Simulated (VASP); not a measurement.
# YbSn (P4/mmm) in VASP: notebook, part 2 of 2

VASP 6.6.1.

### Step 4. Single point, r2SCAN

This run uses another cell than the first one, of 26.52 Å³/atom.

File POSCAR:

```
YbSn
1.0
    3.4837107001      0.0000000000      0.0000000000
    0.0000000000      3.4837107001      0.0000000000
    0.0000000000      0.0000000000      4.3704689089
Yb Sn
1 1
Direct
    0.5000000000      0.5000000000      0.5000000000
    0.0000000000      0.0000000000      0.0000000000
```

File INCAR.step1:

```
SYSTEM = YbSn
PREC     = Accurate       ! precision mode
ENCUT    = 800            ! plane-wave cutoff, eV
ISMEAR   = -1             ! smearing method
SIGMA    = 0.15           ! smearing width, eV
LREAL    = .False.        ! projectors in reciprocal space
LASPH    = .True.         ! aspherical terms in the spheres
NELM     = 200            ! most SCF steps
NBANDS   = 26             ! bands
GGA      = PE             ! functional
ALGO     = Normal         ! electronic algorithm
EDIFF    = 1E-5           ! SCF threshold, eV
LWAVE    = .True.         ! write WAVECAR
LCHARG   = .False.        ! write CHGCAR
GGA_COMPAT= .False.      
LMAXMIX  = 6              ! l up to which the mixer works
```

File INCAR.step2:

```
SYSTEM = YbSn
PREC     = Accurate       ! precision mode
ENCUT    = 800            ! plane-wave cutoff, eV
EDIFF    = 1E-6           ! SCF threshold, eV
ISMEAR   = -1             ! smearing method
SIGMA    = 0.15           ! smearing width, eV
LREAL    = .False.        ! projectors in reciprocal space
LASPH    = .True.         ! aspherical terms in the spheres
NELM     = 200            ! most SCF steps
ALGO     = Normal         ! electronic algorithm
ISIF     = 2              ! what is computed and relaxed
LWAVE    = .False.        ! write WAVECAR
LCHARG   = .True.         ! write CHGCAR
METAGGA  = R2SCAN         ! meta-GGA
LMIXTAU  = .True.       
LELF     = .True.         ! ELF
LVHAR    = .True.       
NBANDS   = 26             ! bands
ISTART   = 1            
GGA_COMPAT= .False.      
LMAXMIX  = 6              ! l up to which the mixer works
```

File KPOINTS:

```
regular mesh
0
Gamma
  8 8 7
  0 0 0
```

On the command line:

```console
$ cat potpaw_PBE.64/Yb/POTCAR potpaw_PBE.64/Sn_d/POTCAR > POTCAR
$ cp INCAR.step1 INCAR
$ mpirun -np 1 vasp_std > vasp.out
$ cp INCAR.step2 INCAR
$ mpirun -np 1 vasp_std > vasp.out
```

Run time: 17 min. Hardware: 1 thread of Intel Xeon 8259CL, shared host; peak memory 0.35 GiB.

It converged, with:

| Quantity | Value |
| --- | --- |
| Free energy | -61.8345 eV |
| Pressure | -0.4 GPa |
| Band gap on the k mesh | zero (bands 19 and 20 overlap by 1.58 eV) |

Stress tensor (GPa, compression positive):
```
-0.87  0.00  0.00
 0.00 -0.87  0.00
 0.00  0.00  0.52
```

Levels at points of the mesh, in eV from the Fermi level:
```
           k point  band 15  band 16  band 17  band 18  band 19  band 20  band 21  band 22  band 23  band 24
(0.00, 0.00, 0.00)    -0.71    -0.71    -0.66    -0.48    -0.16     0.71     3.34     3.34     4.98     4.98
(0.50, 0.00, 0.00)    -0.73    -0.69    -0.68    -0.64    -0.63     1.31     2.33     4.72     5.41     6.26
(0.50, 0.50, 0.00)    -0.72    -0.66    -0.63    -0.59    -0.59     0.43     2.00     2.00     2.57     3.12
```

Caveat: the PAW data sets were made with another functional, which shifts forces and pressure a little; spin-orbit coupling is left out, which moves the levels of the heavy elements. Spin polarisation is off, so any magnetic state and its effect on volume and gap are missing.

### Step 5. Single point, r2SCAN

This run uses another cell than the first one, of 27.06 Å³/atom.

File POSCAR:

```
YbSn
1.0
    3.5072500000      0.0000000000      0.0000000000
    0.0000000000      3.5072500000      0.0000000000
    0.0000000000      0.0000000000      4.4000000000
Yb Sn
1 1
Direct
    0.5000000000      0.5000000000      0.5000000000
    0.0000000000      0.0000000000      0.0000000000
```

File INCAR.step1:

```
PREC     = Accurate       # precision mode
ENCUT    = 800            # plane-wave cutoff, eV
ISMEAR   = -1             # smearing method
SIGMA    = 0.15           # smearing width, eV
LREAL    = F              # projectors in reciprocal space
LASPH    = T              # aspherical terms in the spheres
NELM     = 200            # most SCF steps
NBANDS   = 26             # bands
GGA      = PE             # functional
ALGO     = Normal         # electronic algorithm
EDIFF    = 1E-5           # SCF threshold, eV
LWAVE    = T              # write WAVECAR
LCHARG   = F              # write CHGCAR
GGA_COMPAT= F            
LMAXMIX  = 6              # l up to which the mixer works
```

File INCAR.step2:

```
PREC     = Accurate       # precision mode
ENCUT    = 800            # plane-wave cutoff, eV
EDIFF    = 1E-6           # SCF threshold, eV
ISMEAR   = -1             # smearing method
SIGMA    = 0.15           # smearing width, eV
LREAL    = F              # projectors in reciprocal space
LASPH    = T              # aspherical terms in the spheres
NELM     = 200            # most SCF steps
ALGO     = Normal         # electronic algorithm
ISIF     = 2              # what is computed and relaxed
LWAVE    = F              # write WAVECAR
LCHARG   = F              # write CHGCAR
METAGGA  = R2SCAN         # meta-GGA
LMIXTAU  = T            
NBANDS   = 26             # bands
ISTART   = 1            
GGA_COMPAT= F            
LMAXMIX  = 6              # l up to which the mixer works
```

File KPOINTS:

```
Automatic mesh
0
Gamma
  8 8 7
```

On the command line:

```console
$ cat potpaw_PBE.64/Yb/POTCAR potpaw_PBE.64/Sn_d/POTCAR > POTCAR
$ cp INCAR.step1 INCAR
$ mpirun -np 1 vasp_std > vasp.out
$ cp INCAR.step2 INCAR
$ mpirun -np 1 vasp_std > vasp.out
```

It took 20 min on 1 thread of Intel Xeon 8259CL, shared host; peak memory 0.36 GiB.

The run converged. Its results:

```
Free energy            : -61.8315 eV
Pressure               : -1.2 GPa
Band gap on the k mesh : zero (bands 19 and 20 overlap by 1.62 eV)
```

Stress tensor (GPa, compression positive):
```
-1.54  0.00  0.00
 0.00 -1.54  0.00
 0.00  0.00 -0.40
```

Levels at points of the mesh, in eV from the Fermi level:
```csv
k point,band 17,band 18,band 19,band 20,band 21,band 22
"(0.00, 0.00, 0.00)",-0.66,-0.45,-0.18,0.75,3.27,3.27
"(0.50, 0.00, 0.00)",-0.68,-0.64,-0.63,1.33,2.32,4.64
"(0.50, 0.50, 0.00)",-0.63,-0.59,-0.59,0.46,2.01,2.01
```

Caveat: the PAW data sets were made with another functional, which shifts forces and pressure a little; spin-orbit coupling is left out, which moves the levels of the heavy elements. Spin polarisation is off, so any magnetic state and its effect on volume and gap are missing.

### Step 6. Summary

```csv
cell,gap on the mesh (eV),pressure (GPa)
"a = 3.436, b = 3.436, c = 4.310 Å, 2 atoms",none,1.9
"a = 3.460, b = 3.460, c = 4.341 Å, 2 atoms",none,0.5
"a = 3.484, b = 3.484, c = 4.370 Å, 2 atoms",none,-0.4
"a = 3.507, b = 3.507, c = 4.400 Å, 2 atoms",none,-1.2
```

Alike in all rows: task single point; level r2SCAN; potentials or basis VASP PAW PBE potentials, release 64 (Yb, Sn_d); no spin polarisation; k mesh 8 × 8 × 7; cutoff (eV) 800; smearing fermi-dirac 0.15 eV.

Caveats: the PAW data sets were made with another functional, which shifts forces and pressure a little; spin-orbit coupling is left out, which moves the levels of the heavy elements.

Total energies depend on the potentials used, so only differences within one code and one set of settings carry meaning.
